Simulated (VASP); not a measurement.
# GaSi30 (a cell with a defect) in VASP: further runs, part 2 of 2

VASP 6.6.1.

## Step 3: Single point, r2SCAN, collinear spin

POSCAR reads:

```
GaSi30
1.0
   -5.4697269702      5.4697269702      5.4697269702
    5.4697269702     -5.4697269702      5.4697269702
    5.4697269702      5.4697269702     -5.4697269702
Si Ga
30 1
Direct
   -0.0003510649      0.0041604051      0.2522043264
   -0.0000691339      0.2521821278      0.0044349181
    0.0022389726      0.4996132255      0.7489058593
    0.0029270587      0.7486696215      0.4999550404
    0.2498898720      0.0001731813      0.0006521309
    0.2472782842      0.2514945878      0.7474510314
    0.2472673052      0.7473168757      0.2519002901
    0.4952298786     -0.0048372469      0.7477195709
    0.4940391385      0.2414150264      0.4999464320
    0.4939069896      0.4996964017      0.2412759915
    0.4956782970      0.7479885775     -0.0041747342
    0.7494167660     -0.0008818465      0.5001281654
    0.7536192444      0.2506550401      0.2508157812
    0.7493989090      0.4996426074     -0.0004634913
    0.7523902990      0.7581633444      0.7582324672
   -0.0004178290     -0.0011791694      0.4997615155
    0.0113209555      0.2614671396      0.2616346127
   -0.0004058499      0.4997226316     -0.0007702845
   -0.0009014572      0.7500023683      0.7501066152
    0.2458025009     -0.0043743966      0.2488907356
    0.2458274439      0.2482717076     -0.0043833162
    0.2495636754      0.4998177426      0.7397519699
    0.2497426403      0.7374304853      0.4997477276
    0.5003657789      0.0004707449      0.0005695710
    0.4971052251      0.2468248115      0.7512067216
    0.4971172890      0.7511474656      0.2470865610
    0.7501103366      0.0040427599      0.7531593203
    0.7487171632      0.2492679970      0.4997981275
    0.7488818632      0.4998221575      0.2498443810
    0.7500936592      0.7525491769      0.0040775395
    0.5118400015      0.4997379972      0.4996992895
```

INCAR.step1 reads:

```
PREC     = Accurate       # precision mode
ENCUT    = 440            # plane-wave cutoff, eV
ISMEAR   = -1             # smearing method
SIGMA    = 0.01           # smearing width, eV
LREAL    = Auto         
LASPH    = T              # aspherical terms in the spheres
NELM     = 200            # most SCF steps
ISPIN    = 2              # spin polarisation
MAGMOM   = 0.02 0.02 0 0 0.02 0.02 0.02 0.02 0.01 0.01 0.02 0.02 0 0.02 0.01 0.02 0.21 0.02 0 0.02 0.02 0.21 0.21 0.02 0.02 0.02 0.02 0 0 0.02 0 # initial moments
NUPDOWN  = 2.0            # fixed moment
NELECT   = 134.0        
NBANDS   = 92             # bands
GGA      = PE             # functional
ALGO     = Normal         # electronic algorithm
EDIFF    = 1E-5           # SCF threshold, eV
LWAVE    = T              # write WAVECAR
LCHARG   = F              # write CHGCAR
GGA_COMPAT= F
```

INCAR.step2 reads:

```
PREC     = Accurate       # precision mode
ENCUT    = 440            # plane-wave cutoff, eV
EDIFF    = 1E-6           # SCF threshold, eV
ISMEAR   = -1             # smearing method
SIGMA    = 0.01           # smearing width, eV
LREAL    = Auto         
LASPH    = T              # aspherical terms in the spheres
NELM     = 200            # most SCF steps
ALGO     = Normal         # electronic algorithm
ISIF     = 2              # what is computed and relaxed
LWAVE    = F              # write WAVECAR
LCHARG   = T              # write CHGCAR
ISPIN    = 2              # spin polarisation
MAGMOM   = 0.02 0.02 0 0 0.02 0.02 0.02 0.02 0.01 0.01 0.02 0.02 0 0.02 0.01 0.02 0.21 0.02 0 0.02 0.02 0.21 0.21 0.02 0.02 0.02 0.02 0 0 0.02 0 # initial moments
LORBIT   = 11             # projections on sites
NUPDOWN  = 2.0            # fixed moment
METAGGA  = R2SCAN         # meta-GGA
LMIXTAU  = T            
LELF     = T              # ELF
LVHAR    = T            
NELECT   = 134.0        
NBANDS   = 92             # bands
ISTART   = 1            
GGA_COMPAT= F
```

KPOINTS reads:

```
Automatic mesh
0
Gamma
  1 1 1
  0.25 0.25 0.25
```

Potentials or basis: VASP PAW PBE potentials, release 64 (Si, Ga_d).

Run with:

```console
$ cat potpaw_PBE.64/Si/POTCAR potpaw_PBE.64/Ga_d/POTCAR > POTCAR
$ cp INCAR.step1 INCAR
$ mpirun -np 1 vasp_std > vasp.out
$ cp INCAR.step2 INCAR
$ mpirun -np 1 vasp_std > vasp.out
```

OUTCAR:

```text
PREC = Accurate
   ENCUT = 440
   EDIFF = 1E-6
   ISMEAR = -1
   LREAL = Auto
   LASPH = T
   NELM = 200
   ISIF = 2
   ISPIN = 2
   LORBIT = 11
   NUPDOWN = 2.0
   METAGGA = R2SCAN
   NELECT = 134.0
   ISTART = 1

 ion  position               nearest neighbor table
   1  1.000  0.004  0.252-  16 2.36  30 2.37  20 2.37  17 2.37
   2  1.000  0.252  0.004-  18 2.36  27 2.37  21 2.37  17 2.37
   3  0.002  0.500  0.749-  22 2.37  28 2.38  19 2.38  18 2.38
   4  0.003  0.749  0.500-  23 2.38  19 2.38  29 2.38  16 2.38
   5  0.250  0.000  0.001-  24 2.37  19 2.37  20 2.38  21 2.38
   6  0.247  0.251  0.747-  16 2.36  21 2.37  25 2.37  22 2.37
[... 8 lines left out ...]
  15  0.752  0.758  0.758-  27 2.35  30 2.35  19 2.39  31 2.40
  16  1.000  0.999  0.500-   6 2.36   1 2.36  12 2.37   4 2.38
  17  0.011  0.261  0.262-   1 2.37   2 2.37  13 2.38
  18  1.000  0.500  0.999-   7 2.36   2 2.36  14 2.37   3 2.38
  19  0.999  0.750  0.750-   5 2.37   4 2.38   3 2.38  15 2.39
  20  0.246  0.996  0.249-   9 2.35   7 2.37   1 2.37   5 2.38
  21  0.246  0.248  0.996-  10 2.35   6 2.37   2 2.37   5 2.38
  22  0.250  0.500  0.740-  11 2.37   6 2.37   3 2.37
  23  0.250  0.737  0.500-   7 2.37   8 2.37   4 2.38
  24  0.500  0.000  0.001-  11 2.36   8 2.36   5 2.37  13 2.38
  25  0.497  0.247  0.751-   9 2.35   8 2.37   6 2.37  14 2.38
  26  0.497  0.751  0.247-  10 2.35  11 2.37   7 2.37  12 2.38
  27  0.750  0.004  0.753-  15 2.35   2 2.37   8 2.37  12 2.38
  28  0.749  0.249  0.500-  12 2.37   3 2.38  13 2.38   9 2.39
  29  0.749  0.500  0.250-  14 2.37   4 2.38  13 2.38  10 2.39
  30  0.750  0.753  0.004-  15 2.35   1 2.37  11 2.37  14 2.38
  31  0.512  0.500  0.500-  10 2.40   9 2.40  15 2.40

  LATTYP: Found a body centered cubic cell.
 ALAT       =    10.9394539404

  Lattice vectors:

 A1 = (  -5.4697269702,   5.4697269702,   5.4697269702)
 A2 = (   5.4697269702,  -5.4697269702,   5.4697269702)
 A3 = (   5.4697269702,   5.4697269702,  -5.4697269702)

Analysis of symmetry for initial positions (statically):
=====================================================================
 Subroutine PRICEL returns:
 Original cell was already a primitive cell.

 Routine SETGRP: Setting up the symmetry group for a
 body centered cubic supercell.

 Subroutine GETGRP returns: Found  1 space group operations
 (whereof  1 operations were pure point group operations)
 out of a pool of 48 trial point group operations.

The static configuration has the point symmetry C_1 .

Analysis of symmetry for dynamics (positions and initial velocities):
=====================================================================
 Subroutine PRICEL returns:
 Original cell was already a primitive cell.

 Routine SETGRP: Setting up the symmetry group for a
 body centered cubic supercell.

 Subroutine GETGRP returns: Found  1 space group operations
 (whereof  1 operations were pure point group operations)
 out of a pool of 48 trial point group operations.

The dynamic configuration has the point symmetry C_1 .

Analysis of structural, dynamic, and magnetic symmetry:
=====================================================================
 Subroutine PRICEL returns:
 Original cell was already a primitive cell.

 Routine SETGRP: Setting up the symmetry group for a
 body centered cubic supercell.

 Subroutine GETGRP returns: Found  1 space group operations
[... 148 lines left out ...]
   NELECT =     134.0000    total number of electrons
   NUPDOWN=       2.0000    fix difference up-down
   EMIN   =  10.00;   EMAX   =-10.00  energy-range for DOS
   EFERMI =   0.00;   METHOD = LEGACY
   ISMEAR =    -1;   SIGMA  =   0.01  broadening in eV -4-tet -1-fermi 0-gaus
   EFERMI_NEDOS =   21; number of points for ismear=-14 and -15
   IALGO  =     38    algorithm
   IMIX   =      4    mixing-type and parameters
     AMIX     =   0.40;   BMIX     =  1.00
     AMIX_MAG =   1.60;   BMIX_MAG =  1.00
  volume/ion in A,a.u.               =      21.12       142.49
  Fermi-wavevector in a.u.,A,eV,Ry     =   0.964845  1.823292 12.666010  0.930925
  Thomas-Fermi vector in A             =   2.094511
   LORBIT       =     11    0 simple, 1 ext, 2 COOP (PROOUT), +10 PAW based schemes
   METAGGA = R2SCAN    functional components
   LHFCALC =     F    Hartree Fock is set to
   AEXX    =    0.0000 exact exchange contribution
   IVDW    =     0    specifies the selected vdW correction
   LEPSILON=     F    determine dielectric tensor
   LRPA    =     F    only Hartree local field effects (RPA)
 spin polarized calculation
  energy-cutoff  :      440.00
  volume of cell :      654.57
 maximum number of plane-waves:     13700
 NGX is ok and might be reduce to    64
   NGX = 33   NGY = 33   NGZ = 33

 number of electron     133.9999997 magnetization       2.0000000

 Free energy of the ion-electron system (eV)
  ---------------------------------------------------
  ext. energy  EPLUGINS =         0.00000000
  ---------------------------------------------------
  free energy    TOTEN  =      -263.69307371 eV

  energy without entropy =     -263.69307371  energy(sigma->0) =     -263.69307371

 E-fermi :   4.8522     XC(G=0):  -9.7031

 val. band max:        5.4792546370   @ k =   0.2500   0.2500   0.2500
 cond. band min:       6.2475988934   @ k =   0.2500   0.2500   0.2500
 fundamental gap:      0.7683442564
 Fermi energy:         5.7772043951

 spin component 1

 k-point     1 :       0.2500    0.2500    0.2500
  band No.  band energies     occupation
      1      -9.9384      1.00000
      2      -9.8995      1.00000
      3      -9.8994      1.00000
      4      -9.7905      1.00000
      5      -9.7904      1.00000
      6      -6.3911      1.00000
[... 71 lines left out ...]
     78       7.2110      0.00000
     79       7.2693      0.00000
 Fermi energy:         4.8522341913

 spin component 2

 k-point     1 :       0.2500    0.2500    0.2500
  band No.  band energies     occupation
      1      -9.9420      1.00000
      2      -9.9005      1.00000
      3      -9.9005      1.00000
      4      -9.7880      1.00000
      5      -9.7878      1.00000
      6      -6.3351      1.00000
[... 71 lines left out ...]
     78       7.2842      0.00000
     79       7.3518      0.00000
 [bands above 79 left out]

------------------------ aborting loop because EDIFF is reached ----------------------------------------

  FORCE on cell =-STRESS in cart. coord.  units (eV):
  Direction    XX          YY          ZZ          XY          YZ          ZX
  --------------------------------------------------------------------------------------
  -------------------------------------------------------------------------------------
  Total        2.3085390      2.2966315      2.3298838      2.2469964     -2.1974269      2.1350708
  in kB        5.6505519      5.6214063      5.7027969      5.4999155     -5.3785855      5.2259582
  external PRESSURE =       5.6582517 kB  Pullay stress =       0.0000000 kB

 VOLUME and BASIS-vectors are now :
 -----------------------------------------------------------------------------
  energy-cutoff  :      440.00
  volume of cell :      654.57
      direct lattice vectors                 reciprocal lattice vectors
    -5.469726970  5.469726970  5.469726970     0.000000000  0.091412241  0.091412241
     5.469726970 -5.469726970  5.469726970     0.091412241  0.000000000  0.091412241
     5.469726970  5.469726970 -5.469726970     0.091412241  0.091412241  0.000000000

 POSITION                                       TOTAL-FORCE (eV/Angst)
 -----------------------------------------------------------------------------------
     -4.06556      6.82454      4.11107        -0.004484      0.023340     -0.009868
     -4.06572      4.11424      6.82446        -0.003847     -0.009273      0.014651
      6.81681      1.37581     -1.35132         0.009041     -0.034896     -0.002283
      6.81363     -1.34439      1.37641         0.001783     -0.006163     -0.035096
     -1.36232      1.36945      1.36421         0.004778     -0.006724      0.000728
      4.11142      4.06529     -1.36020        -0.015811      0.012404     -0.010599
[... 23 lines left out ...]
      0.03573      0.00887      8.19674         0.007872     -0.024642      0.030692
      2.66702      2.79941      2.79984        -0.117364      0.117123      0.120896
 -----------------------------------------------------------------------------------
    total drift:                               -0.006148      0.001051      0.007048

  FREE ENERGIE OF THE ION-ELECTRON SYSTEM (eV)
  ---------------------------------------------------
  free  energy   TOTEN  =      -263.6930737115 eV

  energy  without entropy=     -263.6930737115  energy(sigma->0) =     -263.69307371

 total charge

# of ion       s       p       d       tot
------------------------------------------
    1        0.738   0.963   0.000   1.701
    2        0.738   0.962   0.000   1.701
    3        0.738   0.954   0.000   1.692
    4        0.738   0.952   0.000   1.691
    5        0.739   0.960   0.000   1.699
    6        0.738   0.963   0.000   1.701
[... 23 lines left out ...]
   30        0.739   0.965   0.000   1.704
   31        0.916   0.796   9.956  11.668
--------------------------------------------------
tot         23.199  29.416   9.956  62.571

 magnetization (x)

# of ion       s       p       d       tot
------------------------------------------
    1        0.000   0.010   0.000   0.010
    2        0.000   0.010   0.000   0.010
    3       -0.001  -0.001   0.000  -0.002
    4       -0.001  -0.001   0.000  -0.002
    5        0.004   0.016   0.000   0.019
    6        0.000   0.010   0.000   0.010
[... 23 lines left out ...]
   30        0.002   0.015   0.000   0.018
   31       -0.002  -0.006   0.003  -0.005
--------------------------------------------------
tot          0.171   0.662   0.003   0.836
```

It took 24 min on 1 thread of Oxide Virtual Turin-like, shared host; peak memory 1.1 GiB.

What came out:

```
Free energy                                           : -263.6931 eV
Largest force                                         : 0.205 eV/Å
Net moment                                            : 2.00 μB per cell
Site moments                                          : Si +0.01, -0.00, +0.02, +0.19, +0.00, +0.18 (each value once); Ga -0.01 μB
Valence electrons inside the program's atomic spheres : Si 1.70, 1.69, 1.71, 1.66 (each value once); Ga 11.67
```

Forces in eV/Å, atoms in the order of the input:
```
Si  -0.004  0.023 -0.010
Si  -0.004 -0.009  0.015
Si   0.009 -0.035 -0.002
Si   0.002 -0.006 -0.035
Si   0.005 -0.007  0.001
Si  -0.016  0.012 -0.011
Si  -0.015 -0.001  0.010
Si   0.009  0.015  0.004
Si   0.043 -0.037  0.010
Si   0.044  0.019 -0.038
Si   0.012  0.009  0.013
Si   0.006 -0.006 -0.009
Si   0.046 -0.002 -0.003
Si   0.008 -0.016 -0.005
Si  -0.015 -0.032 -0.048
Si  -0.013  0.019  0.034
Si  -0.120 -0.087 -0.081
Si  -0.019  0.035  0.014
Si  -0.012 -0.021 -0.030
Si   0.010  0.027 -0.012
Si   0.024 -0.010  0.026
Si   0.067  0.104 -0.072
Si   0.095 -0.091  0.121
Si  -0.033  0.015  0.014
Si  -0.034 -0.017 -0.012
Si  -0.032 -0.008 -0.023
Si   0.006  0.022 -0.012
Si   0.023 -0.025  0.019
Si   0.020  0.017 -0.030
Si   0.008 -0.025  0.031
Ga  -0.117  0.117  0.121
```

Caveat: the k points lie up to 0.81 Å⁻¹ apart, too coarse for converged energies, forces and pressures; the cell carries a net charge on a neutralising background, which shifts energy and pressure; the cell is charged against a uniform background, so pressure and absolute levels hang on convention; the PAW data sets were made with another functional, which shifts forces and pressure a little; the total moment is fixed, so each spin has its own Fermi level and the state may be an excited one.
